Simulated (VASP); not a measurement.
# Si (P3m1) in VASP: notebook, part 2 of 2

VASP 6.6.1.

### 3 Single point, LDA (atom 1 (Si) moved +0.270 Å along Cartesian [0 0 1])

File INCAR:

```
PREC     = Accurate       # precision mode
ENCUT    = 520            # plane-wave cutoff, eV
EDIFF    = 1E-7           # SCF threshold, eV
ISMEAR   = 0              # smearing method
SIGMA    = 0.03           # smearing width, eV
LREAL    = False          # projectors in reciprocal space
LASPH    = True           # aspherical terms in the spheres
NELM     = 100            # most SCF steps
ALGO     = Normal         # electronic algorithm
ISIF     = 2              # what is computed and relaxed
LWAVE    = False          # write WAVECAR
LCHARG   = False          # write CHGCAR
GGA      = CA             # functional
NBANDS   = 16             # bands
```

File KPOINTS:

```
regular mesh
0
Gamma
  12 12 6
```

File POSCAR:

```
Si
1.0
    3.8019754738      0.0000000000      0.0000000000
   -1.9009877369      3.2926073448      0.0000000000
    0.0000000000      0.0000000000      6.2891202194
Si
4
Direct
    0.3333333333      0.6666666667      0.1059645756
    0.6666666667      0.3333333333      0.5630332926
    0.3333333333      0.6666666667      0.4369667074
    0.6666666667      0.3333333333      0.9369667074
```

Potentials or basis: VASP PAW LDA potentials, release 64 (Si).

The run is started by

```bash
cat potpaw_LDA.64/Si/POTCAR > POTCAR
mpirun -np 1 vasp_std > vasp.out
```

OUTCAR:

```text
PREC = Accurate
   ENCUT = 520
   EDIFF = 1E-7
   ISMEAR = 0
   LREAL = False
   LASPH = True
   NELM = 100
   ISIF = 2
   GGA = CA

 ion  position               nearest neighbor table
   1  0.333  0.667  0.106-   3 2.08   4 2.44   4 2.44   4 2.44
   2  0.667  0.333  0.563-   3 2.33   3 2.33   3 2.33   4 2.35
   3  0.333  0.667  0.437-   1 2.08   2 2.33   2 2.33   2 2.33
   4  0.667  0.333  0.937-   2 2.35   1 2.44   1 2.44   1 2.44

  LATTYP: Found a hexagonal cell.
 ALAT       =     3.8019754738
 C/A-ratio  =     1.6541716965

  Lattice vectors:

 A1 = (   3.8019754738,   0.0000000000,   0.0000000000)
 A2 = (  -1.9009877369,   3.2926073448,   0.0000000000)
 A3 = (   0.0000000000,   0.0000000000,   6.2891202194)

Analysis of symmetry for initial positions (statically):
=====================================================================
 Subroutine PRICEL returns:
 Original cell was already a primitive cell.

 Routine SETGRP: Setting up the symmetry group for a
 hexagonal supercell.

 Subroutine GETGRP returns: Found  6 space group operations
 (whereof  6 operations were pure point group operations)
 out of a pool of 24 trial point group operations.

The static configuration has the point symmetry C_3v.

Analysis of symmetry for dynamics (positions and initial velocities):
=====================================================================
 Subroutine PRICEL returns:
 Original cell was already a primitive cell.

 Routine SETGRP: Setting up the symmetry group for a
 hexagonal supercell.

 Subroutine GETGRP returns: Found  6 space group operations
 (whereof  6 operations were pure point group operations)
 out of a pool of 24 trial point group operations.

The dynamic configuration has the point symmetry C_3v.

 Subroutine INISYM returns: Found  6 space group operations
 (whereof  6 operations are pure point group operations),
[... 118 lines left out ...]
   IMIX   =      4    mixing-type and parameters
     AMIX     =   0.40;   BMIX     =  1.00
     AMIX_MAG =   1.60;   BMIX_MAG =  1.00
  volume/ion in A,a.u.               =      19.68       132.82
  Fermi-wavevector in a.u.,A,eV,Ry     =   0.962502  1.818866 12.604582  0.926411
  Thomas-Fermi vector in A             =   2.091967
   LORBIT       =      0    0 simple, 1 ext, 2 COOP (PROOUT), +10 PAW based schemes
   GGA     = CA    functional components
   LHFCALC =     F    Hartree Fock is set to
   AEXX    =    0.0000 exact exchange contribution
   IVDW    =     0    specifies the selected vdW correction
   LEPSILON=     F    determine dielectric tensor
   LRPA    =     F    only Hartree local field effects (RPA)
 non-spin polarized calculation
 Gauss-broadening in eV      SIGMA  =   0.03
  energy-cutoff  :      520.00
  volume of cell :       78.73
 maximum number of plane-waves:      2138
   NGX = 15   NGY = 15   NGZ = 23

 number of electron      15.9999998 magnetization

 Free energy of the ion-electron system (eV)
  ---------------------------------------------------
  ext. energy  EPLUGINS =         0.00000000
  ---------------------------------------------------
  free energy    TOTEN  =       -23.11940868 eV

  energy without entropy =      -23.11926661  energy(sigma->0) =      -23.11933765

 E-fermi :   6.5270     XC(G=0):  -9.6704

 val. band max:        6.5152646975   @ k =   0.0000   0.0000   0.1667
 cond. band min:       6.5333714538   @ k =   0.5000   0.0000   0.0000
 fundamental gap:      0.0181067563
 Fermi energy:         6.5270365706

 k-point     1 :       0.0000    0.0000    0.0000
  band No.  band energies     occupation
      1      -6.2811      2.00000
      2      -3.4595      2.00000
      3      -1.7227      2.00000
      4       4.6052      2.00000
      5       4.6052      2.00000
      6       5.1227      2.00000
[... 433 lines left out ...]
      3      -0.9645      2.00000
      4       2.7834      2.00000
      5       3.9691      2.00000
      6       4.1091      2.00000
[... 8 lines left out ...]
     15      11.2328      0.00000
     16      12.1127      0.00000

 [... further k-points ...]

------------------------ aborting loop because EDIFF is reached ----------------------------------------

  FORCE on cell =-STRESS in cart. coord.  units (eV):
  Direction    XX          YY          ZZ          XY          YZ          ZX
  --------------------------------------------------------------------------------------
  -------------------------------------------------------------------------------------
  Total       -1.2861939     -1.2861939      5.3045955     -0.0000000      0.0000000      0.0000000
  in kB      -26.1744693    -26.1744693    107.9502639     -0.0000000      0.0000000      0.0000000
  external PRESSURE =      18.5337751 kB  Pullay stress =       0.0000000 kB

 VOLUME and BASIS-vectors are now :
 -----------------------------------------------------------------------------
  energy-cutoff  :      520.00
  volume of cell :       78.73
      direct lattice vectors                 reciprocal lattice vectors
     3.801975474  0.000000000  0.000000000     0.263021160  0.151855338  0.000000000
    -1.900987737  3.292607345  0.000000000     0.000000000  0.303710675  0.000000000
     0.000000000  0.000000000  6.289120219     0.000000000  0.000000000  0.159004752

 POSITION                                       TOTAL-FORCE (eV/Angst)
 -----------------------------------------------------------------------------------
     -0.00000      2.19507      0.66642         0.000000      0.000000     -5.625803
      1.90099      1.09754      3.54098        -0.000000      0.000000      0.397069
     -0.00000      2.19507      2.74814        -0.000000     -0.000000      3.586806
      1.90099      1.09754      5.89270         0.000000      0.000000      1.641928
 -----------------------------------------------------------------------------------
    total drift:                                0.000000     -0.000000      0.000017

  FREE ENERGIE OF THE ION-ELECTRON SYSTEM (eV)
  ---------------------------------------------------
  free  energy   TOTEN  =       -23.1194086844 eV

  energy  without entropy=      -23.1192666068  energy(sigma->0) =      -23.11933765
```

OSZICAR:

```text
N       E                     dE             d eps       ncg     rms          rms(c)
DAV:   1     0.255871065721E+02    0.25587E+02   -0.60168E+03  3200   0.823E+02
DAV:   2    -0.217013150847E+02   -0.47288E+02   -0.42801E+02  4400   0.122E+02
DAV:   3    -0.237005502849E+02   -0.19992E+01   -0.19764E+01  4408   0.237E+01
DAV:   4    -0.237257124442E+02   -0.25162E-01   -0.25154E-01  4040   0.341E+00
DAV:   5    -0.237261849518E+02   -0.47251E-03   -0.47246E-03  4408   0.439E-01    0.741E+00
DAV:   6    -0.232899136610E+02    0.43627E+00   -0.20254E-01  3880   0.257E+00    0.438E+00
DAV:   7    -0.231191603355E+02    0.17075E+00   -0.31692E-01  4120   0.273E+00    0.691E-01
DAV:   8    -0.231197568482E+02   -0.59651E-03   -0.18703E-02  4152   0.818E-01    0.345E-01
DAV:   9    -0.231193936847E+02    0.36316E-03   -0.18278E-03  4152   0.219E-01    0.952E-02
DAV:  10    -0.231193987778E+02   -0.50931E-05   -0.14090E-04  4192   0.621E-02    0.465E-02
DAV:  11    -0.231194082303E+02   -0.94525E-05   -0.11199E-05  4536   0.217E-02    0.101E-02
DAV:  12    -0.231194086860E+02   -0.45574E-06   -0.19439E-06  4080   0.825E-03    0.345E-03
DAV:  13    -0.231194086844E+02    0.16148E-08   -0.22236E-07  4408   0.263E-03
   1 F= -.23119409E+02 E0= -.23119338E+02  d E =-.142078E-03
```

Wall time 3.4 min (1 thread of AMD EPYC 7R13, shared host); peak memory 0.18 GiB.

What came out:

- Free energy: -23.1194 eV
- Pressure: 1.9 GPa
- Largest force: 5.626 eV/Å
- Band gap on the k mesh: zero (band 8 reaches 6.75 eV, above the bottom of band 9 at 6.39 eV)

Forces on the atoms (eV/Å):
```
Si   0.000  0.000 -5.626
Si   0.000  0.000  0.397
Si   0.000  0.000  3.587
Si   0.000  0.000  1.642
```

Caveat: the cell differs from its parent crystal (atom 1 (Si) moved +0.270 Å along Cartesian [0 0 1]); forces of over 1 eV/Å act on the atoms, so gaps and moduli don't describe the material at rest.

### 4 Single point, LDA (atom 1 (Si) moved -0.180 Å along Cartesian [0 0 1])

File INCAR:

```
SYSTEM = Si
PREC = Accurate
ENCUT = 520
EDIFF = 1E-6
ISMEAR = 0
SIGMA = 0.03
LREAL = .FALSE.
LASPH = .TRUE.
NELM = 100
ALGO = Normal
ISIF = 2
LWAVE = .FALSE.
LCHARG = .FALSE.
GGA = CA
NBANDS = 16
```

File KPOINTS:

```
regular mesh
0
G
  12 12 6
  0 0 0
```

Changes to POSCAR since step 3:

```diff
@@ -8,3 +8,3 @@
 Direct
-    0.3333333333      0.6666666667      0.1059645756
+    0.3333333333      0.6666666667      0.0344124373
     0.6666666667      0.3333333333      0.5630332926
```

The run is started by

```bash
cat potpaw_LDA.64/Si/POTCAR > POTCAR
mpirun -np 1 vasp_std > vasp.out
```

Run time: 2.7 min. Hardware: 1 thread of AMD EPYC 7R13, shared host; peak memory 0.18 GiB.

The run converged. Its results:

* Free energy: -23.5994 eV
* Pressure: 0.7 GPa
* Largest force: 2.032 eV/Å

Forces on the atoms (eV/Å):
```
Si   0.000  0.000  2.032
Si   0.000  0.000 -0.254
Si   0.000  0.000 -0.932
Si   0.000  0.000 -0.847
```

Stress tensor (GPa, compression positive):
```
 2.38  0.00  0.00
 0.00  2.38  0.00
 0.00  0.00 -2.57
```

Levels at points of the mesh, in eV from the Fermi level:
```
           k point  band 5  band 6  band 7  band 8  band 9  band 10  band 11  band 12
(0.00, 0.00, 0.00)   -1.83   -0.26   -0.26    0.00    0.78     1.89     1.89     2.00
(0.50, 0.00, 0.00)   -4.65   -3.38   -2.94   -1.72    0.02     2.10     3.17     3.29
(0.00, 0.00, 0.50)   -1.52   -1.52   -0.85   -0.85    1.23     1.87     2.53     2.53
(0.50, 0.00, 0.50)   -3.02   -2.58   -2.38   -2.16    0.52     0.83     1.15     1.58
```

Caveat: the cell differs from its parent crystal (atom 1 (Si) moved -0.180 Å along Cartesian [0 0 1]); forces of over 1 eV/Å act on the atoms, so gaps and moduli don't describe the material at rest.
